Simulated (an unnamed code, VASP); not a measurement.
## Cross-check of Ta2O5 between VASP and the unnamed code

One calculation is typed for both programs; each brings its own data sets. How far apart do they land? The cell is taken from a series of runs on this material, whose earlier steps may have relaxed, scaled, displaced or heated it; both programs get it as it stands.

Main program and level: unnamed code; plane waves, with VASP 6.6.1 beside it; HSE06.

**1. Set-up**

The structure is orthorhombic, space group Pmmm (No. 47). Conventional cell: a = 3.677 Å, b = 3.897 Å, c = 6.217 Å, α = 90.00°, β = 90.00°, γ = 90.00°. Ta has 6 O at 1.95 to 2.15 Å nearest. Nearest to Ta lie 6 O at 1.84 to 2.00 Å. Nearest to O lie 3 Ta at 2.00 to 2.15 Å. Nearest to O lie 2 Ta at 1.95 Å. O has 2 Ta at 1.84 Å nearest. Nearest to O lie 2 Ta at 1.95 Å. Farther neighbours and most contacts between anions are not listed.

As a file:

```xyz
7
Lattice="3.6770 0.0000 0.0000 0.0000 3.8970 0.0000 0.0000 0.0000 6.2170" Properties=species:S:1:pos:R:3 pbc="T T T"
Ta    1.8385    0.0000    3.1085
Ta    0.0000    0.0000    0.0000
O     0.0000    0.0000    2.0014
O     0.0000    0.0000    4.2156
O     1.8385    1.9485    3.1085
O     1.8385    0.0000    0.0000
O     0.0000    1.9485    0.0000
```

**2. VASP: single point, HSE06**

A single point takes one fixed geometry, so differences don't come from the geometry; what else differs is listed under the comparison.

Lines of VASP's logs that name or quote its potential files are left out.

The run reads the wave functions of an earlier VASP run, which isn't shown here.

Contents of INCAR:

```
SYSTEM = Ta2O5
PREC = Accurate
ENCUT = 520
EDIFF = 1E-06
NELM = 100
ISMEAR = 0
SIGMA = 0.01
LREAL = .FALSE.
ALGO = Normal
LHFCALC = .TRUE.
AEXX = 0.25
GGA = PE
HFSCREEN = 0.208
LASPH = .TRUE.
NBANDS = 33
PRECFOCK = Fast
LORBIT = 11
LWAVE = .FALSE.
LCHARG = .FALSE.
KPAR = 4
NCORE = 2
ISIF = 2
```

Contents of POSCAR:

```
Ta2O5
1.0
    3.6770000000      0.0000000000      0.0000000000
    0.0000000000      3.8970000000      0.0000000000
    0.0000000000      0.0000000000      6.2170000000
Ta O
2 5
Direct
    0.5000000000      0.0000000000      0.5000000000
    0.0000000000      0.0000000000      0.0000000000
    0.0000000000      0.0000000000      0.3219194705
    0.0000000000      0.0000000000      0.6780805295
    0.5000000000      0.5000000000      0.5000000000
    0.5000000000      0.0000000000      0.0000000000
    0.0000000000      0.5000000000      0.0000000000
```

Contents of KPOINTS:

```
Automatic mesh
0
Gamma
4 4 2
0 0 0
```

The projector-augmented-wave data sets are Ta_pv and O (PBE family, release 64).

Command:

```console
> mpirun -np 8 vasp_std
```

Numbers of over 12 decimals in the logs are rounded to 6 here.

The log of the run:

```text
[banner, memory and clock lines left out]
running    8 mpi-ranks, on    1 nodes
 distrk:  each k-point on    2 cores,    4 groups
 distr:  one band on    2 cores,    1 groups

 POSCAR found type information on POSCAR TaO
 POSCAR found :  2 types and       7 ions
 LDA part: xc-table for (Slater+PW92), standard interpolation
 found WAVECAR, reading the header
 POSCAR, INCAR and KPOINTS ok, starting setup
 FFT: planning ... GRIDC
 FFT: planning ... GRID_SOFT
 FFT: planning ... GRID
 reading WAVECAR
 the WAVECAR file was read successfully
 initial charge from wavefunction
 entering main loop
       N       E                     dE             d eps       ncg     rms          rms(c)
DAV:   1    -0.801308954810E+02   -0.80131E+02   -0.16302E+00  1244   0.948E+00    0.371E+00
DAV:   2    -0.800644971659E+02    0.66398E-01   -0.23282E-01  1285   0.390E+00    0.183E+00
DAV:   3    -0.800584328220E+02    0.60643E-02   -0.46577E-02  1349   0.144E+00    0.869E-01
DAV:   4    -0.800554638856E+02    0.29689E-02   -0.89142E-03  1329   0.605E-01    0.433E-01
DAV:   5    -0.800549760042E+02    0.48788E-03   -0.31250E-03  1316   0.311E-01    0.223E-01
DAV:   6    -0.800548757374E+02    0.10027E-03   -0.19193E-04  1380   0.105E-01    0.118E-01
DAV:   7    -0.800548472147E+02    0.28523E-04   -0.61489E-05  1379   0.539E-02    0.655E-02
DAV:   8    -0.800548437491E+02    0.34657E-05   -0.12345E-05  1356   0.268E-02    0.382E-02
DAV:   9    -0.800548433806E+02    0.36850E-06   -0.45054E-06  1217   0.161E-02
   1 F= -.80054843E+02 E0= -.80054843E+02  d E =-.424988E-65
```

OUTCAR, selected parts (step 2):

```text
ion  position               nearest neighbor table
   1  0.500  0.000  0.500-   5 1.95   5 1.95   3 2.15   4 2.15   3 2.15   4 2.15
   2  0.000  0.000  0.000-   6 1.84   6 1.84   7 1.95   7 1.95   3 2.00   4 2.00
   3  0.000  0.000  0.322-   2 2.00   1 2.15   1 2.15
   4  0.000  0.000  0.678-   2 2.00   1 2.15   1 2.15
   5  0.500  0.500  0.500-   1 1.95   1 1.95
   6  0.500  0.000  0.000-   2 1.84   2 1.84
   7  0.000  0.500  0.000-   2 1.95   2 1.95

  LATTYP: Found a simple orthorhombic cell.
 ALAT       =     3.6770000000
 B/A-ratio  =     1.0598313843
 C/A-ratio  =     1.6907805276

 Subroutine GETGRP returns: Found  8 space group operations
 (whereof  8 operations were pure point group operations)

The static configuration has the point symmetry D_2h.

 Found     18 irreducible k-points:

   k-points           NKPTS =     18   k-points in BZ     NKDIM =     32   number of bands    NBANDS=     33

   dimension x,y,z NGX =    28 NGY =   30 NGZ =   48
   dimension x,y,z NGXF=    56 NGYF=   60 NGZF=   96

   ENCUT  =  520.0 eV  38.22 Ry    6.18 a.u.   6.84  7.25 11.56*2*pi/ulx,y,z

   NELECT =      52.0000    total number of electrons

 k-points in reciprocal lattice and weights: Automatic mesh
   0.00000000  0.00000000  0.00000000       0.031
   0.25000000  0.00000000  0.00000000       0.062
   0.50000000  0.00000000  0.00000000       0.031
   0.00000000  0.25000000  0.00000000       0.062
   0.25000000  0.25000000  0.00000000       0.125
   0.50000000  0.25000000  0.00000000       0.062
   0.00000000  0.50000000  0.00000000       0.031
   0.25000000  0.50000000  0.00000000       0.062
   0.50000000  0.50000000  0.00000000       0.031
[...]
0.25000000  0.50000000  0.50000000       0.062
   0.50000000  0.50000000  0.50000000       0.031

  exchange ACFDT corr.  =         0.00000000  see jH, gK, PRB 81, 115126

 average (electrostatic) potential at core
       1 -38.4797       2 -35.4565       3 -66.3884       4 -66.3884       5 -66.6805
       6 -66.0427       7 -64.5411

 E-fermi :   1.7146

 k-point     1 :       0.0000    0.0000    0.0000
  band No.  band energies     occupation
    ...
     22      -0.5700      2.00000
     23       0.0099      2.00000
     24       0.6826      2.00000
     25       0.7595      2.00000
     26       0.9033      2.00000
     27       3.3290      0.00000
     28       3.6137      0.00000
     29       3.9947      0.00000
     30       5.1567      0.00000
     31       5.3055      0.00000
    ...

 k-point     2 :       0.2500    0.0000    0.0000
  band No.  band energies     occupation
    ...
     22      -1.3018      2.00000
     23      -0.5208      2.00000
     24       0.3307      2.00000
     25       0.3648      2.00000
     26       0.6914      2.00000
     27       3.5196      0.00000
     28       3.6553      0.00000
     29       4.5451      0.00000
     30       6.6254      0.00000
     31       6.9673      0.00000
    ...

 k-point     3 :       0.5000    0.0000    0.0000
  band No.  band energies     occupation
    ...
     22      -0.9670      2.00000
     23      -0.5326      2.00000
     24      -0.0364      2.00000
     25       0.2451      2.00000
     26       0.4769      2.00000
     27       2.9802      0.00000
     28       3.2577      0.00000
     29       5.3463      0.00000
     30       6.2373      0.00000
     31       6.6540      0.00000
    ...

  Total        0.9273531     -5.0830049      7.0084034     -0.0000000      0.0000000      0.0000000
  in kB       16.6782623    -91.4168397    126.0447526     -0.0000000      0.0000000      0.0000000
  external PRESSURE =      17.1020584 kB  Pullay stress =       0.0000000 kB

  energy-cutoff  :      520.00
  volume of cell :       89.09
      direct lattice vectors                 reciprocal lattice vectors
     3.677000000  0.000000000  0.000000000     0.271960838  0.000000000  0.000000000
     0.000000000  3.897000000  0.000000000     0.000000000  0.256607647  0.000000000
     0.000000000  0.000000000  6.217000000     0.000000000  0.000000000  0.160849284

 POSITION                                       TOTAL-FORCE (eV/Angst)
 -----------------------------------------------------------------------------------
      1.83850      0.00000      3.10850        -0.000000      0.000000      0.000000
      0.00000      0.00000      0.00000        -0.000000      0.000000      0.000000
      0.00000      0.00000      2.00137        -0.000000      0.000000      0.010168
      0.00000      0.00000      4.21563         0.000000      0.000000     -0.010168
      1.83850      1.94850      3.10850        -0.000000      0.000000      0.000000
      1.83850      0.00000      0.00000        -0.000000      0.000000      0.000000
      0.00000      1.94850      0.00000        -0.000000      0.000000      0.000000
 -----------------------------------------------------------------------------------
    total drift:                                0.000001     -0.000000     -0.000021

  FREE ENERGIE OF THE ION-ELECTRON SYSTEM (eV)
  ---------------------------------------------------
  free  energy   TOTEN  =       -80.0548433806 eV

  energy  without entropy=      -80.0548433806  energy(sigma->0) =      -80.05484338

 total charge
# of ion       s       p       d       tot
------------------------------------------
    1        0.301   6.285   1.759   8.345
    2        0.396   6.479   2.101   8.976
    3        1.566   3.554   0.000   5.120
    4        1.566   3.554   0.000   5.120
    5        1.575   3.524   0.000   5.099
    6        1.593   3.649   0.000   5.242
    7        1.572   3.562   0.000   5.134
--------------------------------------------------
tot          8.569  30.606   3.860  43.035

[... 3 further parts left out ...]
```

The run ends at a pressure of 1.71 GPa, with forces up to 0.010 eV/Å.

(Continued in part 2 of 2.)

[Lines on the potential files, build, host, timing and source positions are cut from VASP's logs without a mark.]

[Logs are printed without paths, hosts, clocks, repeated set-up lines and the standing remarks that a program may print on its own settings, such as how far it seeks lower states.]

[Hosts, paths, dates, database ids (printed as entryN), source tags and the programs' standing remarks are cut or masked in the printed files.]

[VASP runs that did not converge can be left out without a line of their own.]
